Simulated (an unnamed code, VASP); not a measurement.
# Ba2Na4Ca2Si23O52 (glassy 79SiO2-7BaO-7CaO-7Na2O (mol %)): VASP beside the unnamed code

One calculation is typed for both programs; each brings its own data sets. How far apart do they land? The cell is taken from a series of runs on this material, whose earlier steps may have relaxed, scaled, displaced or heated it; both programs get it as it stands.

Program: the unnamed code. Level of theory: plane waves, with VASP 6.6.1 beside it; PBE. Results are calculated unless marked as measured.

**1. Starting point**

The cell holds 166 atoms: 46 Si, 4 Ba, 4 Ca, 8 Na and 104 O. Cell: a = 13.295 Å, b = 13.295 Å, c = 13.295 Å, α = 90.0°, β = 90.0°, γ = 90.0°. As first built, before any earlier steps moved the atoms or strained the cell (in the runner's words): 166 atoms (46 Si, 4 Ba, 4 Ca, 8 Na, 104 O) placed at random at 2.6 g/cm^3, melted at 4000 K for 10 ps at fixed volume with the Morse and Coulomb pair potential with partial charges (Pedone, Malavasi, Menziani, Cormack and Segre, J. Phys. Chem. B 110, 11780 (2006)). Quenched from 4000 K to 300 K at 50 K/ps and fixed volume, held 10 ps at zero pressure.

**2. The unnamed code: single point, PBE**

The unnamed code runs on its default PAW (the set named soft_2) files.

A single point takes one fixed geometry, so differences don't come from the geometry; what else differs is listed under the comparison.

File input.yaml:

```yaml
crystal:
  lattice:
    - [13.29459, 0.0, 0.0]
    - [0.0, 13.29459, 0.0]
    - [0.0, 0.0, 13.29459]
  atoms:
    - { symbol: Si, position: [0.41633, 0.44553, 0.58535] }
    - { symbol: Si, position: [0.40864, 0.65011, 0.02211] }
    - { symbol: Si, position: [0.16787, 0.70759, 0.64338] }
    - { symbol: Si, position: [0.39479, 0.33727, 0.07763] }
    - { symbol: Si, position: [0.07318, 0.89984, 0.97043] }
    - { symbol: Si, position: [0.5448, 0.47393, 0.9461] }
    - { symbol: Si, position: [0.73725, 0.31879, 0.50918] }
    - { symbol: Si, position: [0.99772, 0.86494, 0.59101] }
    - { symbol: Si, position: [0.31294, 0.21363, 0.39487] }
    - { symbol: Si, position: [0.53461, 0.71793, 0.73531] }
    - { symbol: Si, position: [0.26132, 0.44537, 0.76485] }
    - { symbol: Si, position: [0.65174, 0.35927, 0.76974] }
    - { symbol: Si, position: [0.42108, 0.03961, 0.72802] }
    - { symbol: Si, position: [0.69452, 0.06484, 0.23391] }
    - { symbol: Si, position: [0.22705, 0.2214, 0.99133] }
    - { symbol: Si, position: [0.73166, 0.14133, 0.01419] }
    - { symbol: Si, position: [0.52478, 0.80637, 0.15903] }
    - { symbol: Si, position: [0.7405, 0.73266, 0.09679] }
    - { symbol: Si, position: [0.29264, 0.45439, 0.39179] }
    - { symbol: Si, position: [0.26778, 0.50863, 0.16162] }
    - { symbol: Si, position: [0.10821, 0.50237, 0.52575] }
    - { symbol: Si, position: [0.92716, 0.07887, 0.89058] }
    - { symbol: Si, position: [0.48809, 0.23546, 0.6487] }
    - { symbol: Si, position: [0.16352, 0.18233, 0.21834] }
    - { symbol: Si, position: [0.83504, 0.32988, 0.10567] }
    - { symbol: Si, position: [0.66966, 0.84304, 0.8907] }
    - { symbol: Si, position: [0.55781, 0.04588, 0.9155] }
    - { symbol: Si, position: [0.89357, 0.47226, 0.4203] }
    - { symbol: Si, position: [0.00955, 0.30398, 0.94438] }
    - { symbol: Si, position: [0.4831, 0.88617, 0.55986] }
[... 130 atom lines left out ...]
    - { symbol: O, position: [0.93225, 0.33972, 0.03338] }
    - { symbol: O, position: [0.8898, 0.2845, 0.20568] }
    - { symbol: O, position: [0.04129, 0.17339, 0.64463] }
    - { symbol: O, position: [0.43663, 0.19457, 0.35959] }
    - { symbol: O, position: [0.9149, 0.9952, 0.16796] }
    - { symbol: O, position: [0.50481, 0.91315, 0.11182] }
kpoints:
  mp_grid: { grid: [1, 1, 1] }
hamiltonian:
  xc: pbe
scf:
  occupations: { method: gaussian, width: 0.025 }
output:
  forces: true
  stress: true
  populations: intrinsic
  dos:
    method: { smearing: { sigma: 0.1 } }
    de: 0.1
    projected: { site_lists: { Ba: [Ba], Ca: [Ca], Na: [Na], O: [O], Si: [Si] } }
  eigenvalues: true
```

Started as:

```console
> dft run input.yaml --threads 4 --pin off --max-ram 8192MiB --backend cpu --events-out ev --progress --plain --runs-dir out
```

Numbers of over 12 decimals in the logs are rounded to 6 here.

What it wrote:

```text
Engine: dft, aarch64-unknown-linux-gnu
Pseudopotentials: kind: paw
Pseudopotential: Si, paw, valence charge 4, recommended cutoff 420 eV (normal), Si.paw
Pseudopotential: Ba, paw, valence charge 10, recommended cutoff 420 eV (normal), Ba.paw
Pseudopotential: Ca, paw, valence charge 10, recommended cutoff 420 eV (normal), Ca.paw
Pseudopotential: Na, paw, valence charge 9, recommended cutoff 420 eV (normal), Na.paw
Pseudopotential: O, paw, valence charge 6, recommended cutoff 420 eV (normal), O.paw
Functional definition: PBE
  parameter kappa = 0.804
  parameter beta = 0.066725
  exchange = pbe_x(kappa = kappa, mu = beta*pi^2/3)
  correlation = pbe_c(beta = beta)
Crystal: 166 atoms, lattice volume = 2349.767 Å³
Basis set: ecut = 420 eV, 45961 PW (Γ), exchange–correlation on 180×180×180 points (8 copies of the dense FFT grid, shifted against one another)
Bands: 646, of which v1, the nominal top of the filled ones, is band 480 counted from 1 (479 counted from 0)
Symmetry: 1 space group operations
Space group: P1 (ITA 1), of the structure as read, at distance tolerance 1.3e-4 Å
k-points: 1
Non-local potential: Si, projectors of the file, l = 0: 2, l = 1: 2, l = 2: 2
Non-local potential: Ba, projectors of the file, l = 0: 3, l = 1: 2, l = 2: 2, l = 3: 2
Non-local potential: Ca, projectors of the file, l = 0: 3, l = 1: 2, l = 2: 2
Non-local potential: Na, projectors of the file, l = 0: 3, l = 1: 2, l = 2: 1
Non-local potential: O, projectors of the file, l = 0: 2, l = 1: 2, l = 2: 1
PAW form: soft (Blöchl's): semilocal exchange-correlation on the pseudo side does not see the compensation charge
PAW one-centre angular grid: Si, 110 points (default); XC on 64 Gauss nodes
PAW one-centre angular grid: Ba, 194 points (default); XC on 64 Gauss nodes
PAW one-centre angular grid: Ca, 110 points (default); XC on 64 Gauss nodes
PAW one-centre angular grid: Na, 110 points (default); XC on 64 Gauss nodes
PAW one-centre angular grid: O, 110 points (default); XC on 64 Gauss nodes
Initial density: superposition of atomic densities (neutral atoms: chi_scale 0, normalization atom), corrected by the library's trained network
Initial wavefunctions: pseudopotential atomic-orbital guess
Functional: x = pbe(κ = 0.804, μ = 0.219515), c = pbe(β = 0.066725)
SCF iter   1: F=—  HF=-131391.515565 eV  |F-HF|=—  |Δ(HF+E_count)|=         —  Δρ=2.09e-3  dr2=1.81e-1  ethr=1.77e-3  ⟨swp⟩=6.0  Hψ=3072  notcnv=0  defer=153
preconditioner: auto → Resta (q_TF=auto, 2.350 Å⁻¹)  ε∞=3.0  [insulator: Δε(μ)=3.420 eV  Ē_g=16.412 eV  σ=0.025 eV  W_gap=1.00  n_scr=484 (ndim 8)  ℏωp=23.3 eV  f_vac=0.161  D(μ)=0.00/eV (n_scr^D=0)  ε∞_Penn≈3.0]
SCF iter   2: F=—  HF=-131391.503033 eV  |F-HF|=—  |Δ(HF+E_count)|=   1.25e-2  Δρ=1.09e-3  dr2=4.54e-2  ethr=1.88e-5  ⟨swp⟩=2.0  Hψ=1074  notcnv=0  defer=162
SCF iter   3: F=—  HF=-131391.502697 eV  |F-HF|=—  |Δ(HF+E_count)|=   3.36e-4  Δρ=5.52e-4  dr2=1.13e-2  ethr=4.72e-6  ⟨swp⟩=3.0  Hψ=831  notcnv=0  defer=162
SCF iter   4: F=—  HF=-131391.501155 eV  |F-HF|=—  |Δ(HF+E_count)|=   1.54e-3  Δρ=1.93e-4  dr2=1.04e-3  ethr=1.17e-6  ⟨swp⟩=2.0  Hψ=833  notcnv=0  defer=162
SCF iter   5: F=—  HF=-131391.501207 eV  |F-HF|=—  |Δ(HF+E_count)|=   5.22e-5  Δρ=1.18e-4  dr2=2.86e-4  ethr=1.09e-7  ⟨swp⟩=2.0  Hψ=827  notcnv=0  defer=162
SCF iter   6: F=—  HF=-131391.501216 eV  |F-HF|=—  |Δ(HF+E_count)|=   8.93e-6  Δρ=2.64e-5  dr2=1.58e-5  ethr=2.98e-8  ⟨swp⟩=2.0  Hψ=827  notcnv=0  defer=162
SCF iter   7: F=—  HF=-131391.501475 eV  |F-HF|=—  |Δ(HF+E_count)|=   2.58e-4  Δρ=1.33e-5  dr2=3.42e-6  ethr=1.65e-9  ⟨swp⟩=2.0  Hψ=1126  notcnv=0  defer=162
SCF iter   8: F=—  HF=-131391.501476 eV  |F-HF|=—  |Δ(HF+E_count)|=   1.61e-6  Δρ=5.96e-6  dr2=7.18e-7  ethr=3.57e-10  ⟨swp⟩=2.0  Hψ=928  notcnv=0  defer=162
SCF iter   9: F=-131391.501477 eV  HF=-131391.501477 eV  |F-HF|=2.47e-8  |Δ(HF+E_count)|=   1.82e-7  Δρ=1.68e-6  dr2=6.59e-8  ethr=1.04e-11  ⟨swp⟩=20.0  Hψ=4349  notcnv=0
SCF 1 converged in 9 iterations: F = -131391.501477 eV  dr2 = 6.59e-8
  greatest PAW one-centre occupation: 0.999 electrons in one spin orbital (limit 2), on the Na atom at site 59 (counted from 0), in its partial waves of l = 0
SCF converged after 9 iterations
Free energy (F): -131391.501477 eV
Harris-Foulkes:  -131391.501477 eV  (|F-HF|=2.47e-8)
Internal energy: -131391.501477 eV  (E = F + TS)
E sigma→0 (E₀):  -131391.501477 eV
Fermi energy:    5.833689 eV
--- Per-component energies (eV) ---
  E_band       = -5824.483547
  E_kinetic    = 23445.046574
  E_local      = -70872.640713  (includes V_loc(G=0)·N_el)
  E_nonlocal   = 7530.606652
  E_hartree    = 26231.917247
  E_xc         = -11855.675147
  E_vxc        = -13716.411719  (∫ρ·V_xc dr)
  E_paw        = -66580.644069  (= ΣΔE_a)
  E_vpaw       = -4675.188392  (= ΣTr[D̂ρ^β])
  E_aug_tail   = 0.266376  (compensation charges beyond the density's cutoff)
[...]
--- intrinsic populations: 166 sites ---
  site symbol       q [e]
     0     Si      2.2148
     1     Si      2.2412
     2     Si      2.2363
     3     Si      2.2163
     4     Si      2.2712
     5     Si      2.2424
     6     Si      2.3641
     7     Si      2.2454
     8     Si      2.3104
     9     Si      2.2441
    10     Si      2.3194
    11     Si      2.3642
    12     Si      2.2139
    13     Si      2.3365
    14     Si      2.2207
    15     Si      2.2044
    16     Si      2.3359
    17     Si      2.3313
    18     Si      2.2442
    19     Si      2.3177
    20     Si      2.3033
    21     Si      2.2567
    22     Si      2.2749
    23     Si      2.2300
[...]
158      O      7.1198
   159      O      6.8995
   160      O      6.9064
   161      O      6.9074
   162      O      7.1642
   163      O      6.9324
   164      O      7.1116
   165      O      6.9328
  spilling = -0.000000 (of n_electrons = 960.000000)
```

Elapsed: 70 s, on 4 threads of Arm Neoverse V2, shared host; peak memory 3.9 GiB.

In the SCF lines HF is the Harris–Foulkes energy and dr2 the Hartree energy of the density residual, in eV; the loop may stop once dr2 is under the threshold and the program's other checks hold. Hψ counts applications of the Hamiltonian.

**3. VASP: single point, PBE**

The same cell, functional, mesh and smearing now go to VASP, with its own data sets.

Lines of VASP's logs that name or quote its potential files are left out.

File INCAR:

```
SYSTEM = Ba2Na4Ca2Si23O52
PREC = Accurate
ENCUT = 600
EDIFF = 1E-06
NELM = 120
ISMEAR = 0
SIGMA = 0.025
LREAL = Auto
ALGO = Normal
GGA = PE
NBANDS = 588
LORBIT = 11
LWAVE = .FALSE.
LCHARG = .FALSE.
ISIF = 2
LASPH = .TRUE.
GGA_COMPAT = .FALSE.
EFERMI = MIDGAP
```

File POSCAR:

```
Ba2Na4Ca2Si23O52
1.0
   13.2945900000      0.0000000000      0.0000000000
    0.0000000000     13.2945900000      0.0000000000
    0.0000000000      0.0000000000     13.2945900000
Si Ba Ca Na O
46 4 4 8 104
Direct
    0.4163300000      0.4455300000      0.5853500000
    0.4086400000      0.6501100000      0.0221100000
    0.1678700000      0.7075900000      0.6433800000
    0.3947900000      0.3372700000      0.0776300000
    0.0731800000      0.8998400000      0.9704300000
    0.5448000000      0.4739300000      0.9461000000
    0.7372500000      0.3187900000      0.5091800000
    0.9977200000      0.8649400000      0.5910100000
    0.3129400000      0.2136300000      0.3948700000
    0.5346100000      0.7179300000      0.7353100000
    0.2613200000      0.4453700000      0.7648500000
    0.6517400000      0.3592700000      0.7697400000
    0.4210800000      0.0396100000      0.7280200000
    0.6945200000      0.0648400000      0.2339100000
    0.2270500000      0.2214000000      0.9913300000
    0.7316600000      0.1413300000      0.0141900000
    0.5247800000      0.8063700000      0.1590300000
    0.7405000000      0.7326600000      0.0967900000
    0.2926400000      0.4543900000      0.3917900000
    0.2677800000      0.5086300000      0.1616200000
    0.1082100000      0.5023700000      0.5257500000
    0.9271600000      0.0788700000      0.8905800000
    0.4880900000      0.2354600000      0.6487000000
    0.1635200000      0.1823300000      0.2183400000
    0.8350400000      0.3298800000      0.1056700000
    0.6696600000      0.8430400000      0.8907000000
    0.5578100000      0.0458800000      0.9155000000
    0.8935700000      0.4722600000      0.4203000000
    0.0095500000      0.3039800000      0.9443800000
    0.4831000000      0.8861700000      0.5598600000
[... 130 atom lines left out ...]
    0.9322500000      0.3397200000      0.0333800000
    0.8898000000      0.2845000000      0.2056800000
    0.0412900000      0.1733900000      0.6446300000
    0.4366300000      0.1945700000      0.3595900000
    0.9149000000      0.9952000000      0.1679600000
    0.5048100000      0.9131500000      0.1118200000
```

File KPOINTS:

```
Automatic mesh
0
Gamma
1 1 1
0 0 0
```

The projector-augmented-wave data sets are Si, Ba_sv, Ca_sv, Na_pv and O (PBE family, release 64).

Started as:

```console
> export OMP_NUM_THREADS=3
> mpirun -np 1 vasp_gam
```

What it wrote:

```text
[banner, memory and clock lines left out]
running    1 mpi-ranks, on    1 nodes
[...]
Offloading initialized ...    1 GPUs detected
[...]
LDA part: xc-table for (Slater+PW92), standard interpolation
 POSCAR, INCAR and KPOINTS ok, starting setup
[...]
entering main loop
       N       E                     dE             d eps       ncg     rms          rms(c)
DAV:   1     0.114661466140E+05    0.11466E+05   -0.58067E+05  1176   0.185E+03
DAV:   2     0.164169154091E+02   -0.11450E+05   -0.10911E+05  1400   0.456E+02
DAV:   3    -0.134051276774E+04   -0.13569E+04   -0.13360E+04  1344   0.177E+02
DAV:   4    -0.140800053421E+04   -0.67488E+02   -0.67026E+02  1528   0.428E+01
[...]
DAV:  18    -0.122391700796E+04    0.56179E-05   -0.50703E-05  1464   0.119E-02    0.180E-02
DAV:  19    -0.122391700466E+04    0.32986E-05   -0.13890E-05  1368   0.938E-03    0.708E-03
DAV:  20    -0.122391700482E+04   -0.16267E-06   -0.79623E-06  1392   0.559E-03
   1 F= -.12239170E+04 E0= -.12239170E+04  d E =0.000000E+00
```

Hardware: 1 × NVIDIA H100 80GB HBM3 (shared with other runs) with 1 MPI rank × 3 threads of AMD EPYC 7R13 (Zen 3), shared host.

OUTCAR, selected parts (step 3):

```text
  Total       86.9372674     93.5768036     78.4533080     17.6641663     -2.3308775      8.2053786
  in kB       59.2777516     63.8048870     53.4930053     12.0442256     -1.5892974      5.5947973
  external PRESSURE =      58.8585480 kB  Pullay stress =       0.0000000 kB

  FREE ENERGIE OF THE ION-ELECTRON SYSTEM (eV)
  ---------------------------------------------------
  free  energy   TOTEN  =     -1223.9170048218 eV

  energy  without entropy=    -1223.9170048218  energy(sigma->0) =    -1223.91700482

[... 3 further parts left out ...]
[key lines of the parts left out:]
E-fermi :   3.8123
```

The run ends at a pressure of 5.89 GPa, with forces up to 4.7 eV/Å.

**4. Side by side**

Known differences besides the potentials themselves: the data sets hold 960 valence electrons in the unnamed code (on its default PAW (the set named soft_2) files) and 944 in VASP; the cutoff is 420 eV in the unnamed code and 600 eV in VASP (PREC = Accurate, projectors in real space). Total energies have different zeros and are not compared.

Compared:

```
              quantity  unnamed  VASP  difference
        pressure (GPa)    5.88   5.89       -0.01
gap on the k mesh (eV)   3.188  3.175      +0.012
```

Forces on 10 of the 166 atoms, those with the largest forces and the largest differences (eV/Å; atoms numbered as in POSCAR):

```
atom         unnamed x, y, z            VASP x, y, z
 Si5    -2.538, 3.352, 0.730    -2.534, 3.352, 0.716
Si14   -2.111, 3.696, -1.185   -2.119, 3.768, -1.242
Si23    2.507, -3.255, 2.121    2.448, -3.231, 2.149
Si30    3.052, -0.276, 3.451    3.010, -0.292, 3.488
Si35   -2.166, 3.507, -0.903   -2.154, 3.499, -0.911
Si42  -3.524, -0.924, -2.338  -3.462, -0.925, -2.350
Ba48    0.058, 1.534, -0.573    0.082, 1.416, -0.509
O117    1.968, -0.371, 0.945    2.031, -0.494, 0.996
O123   -2.670, 3.257, -1.958   -2.679, 3.289, -1.944
O145   -2.110, -0.603, 2.428   -2.210, -0.627, 2.513
```

The forces differ by 32 meV/Å r.m.s., which is 2.4 % of the r.m.s. force of 1.340 eV/Å (both taken over all components). A gap on the mesh is an upper bound, since the band edges may lie between its points.

**5. Results**

| Property | Result |
| --- | --- |
| r.m.s. force difference (single point, PBE) | 2.4 % of the r.m.s. force |

What this shows: The r.m.s. force difference is 2.4 % of the r.m.s. force (single point, PBE), within the 3 % picked in this series as the mark of a large difference. The data sets hold unlike numbers of valence electrons (960 in the unnamed code and 944 in VASP), so part of the differences may come from the potentials. How closely two codes agree says nothing of how well the functional describes the real material.

[Lines on the potential files, build, host, timing and source positions are cut from VASP's logs without a mark.]

[Logs are printed without paths, hosts, clocks, repeated set-up lines and the standing remarks that a program may print on its own settings, such as how far it seeks lower states.]

[Hosts, paths, dates, database ids (printed as entryN), source tags and the programs' standing remarks are cut or masked in the printed files.]

[VASP runs that did not converge can be left out without a line of their own.]
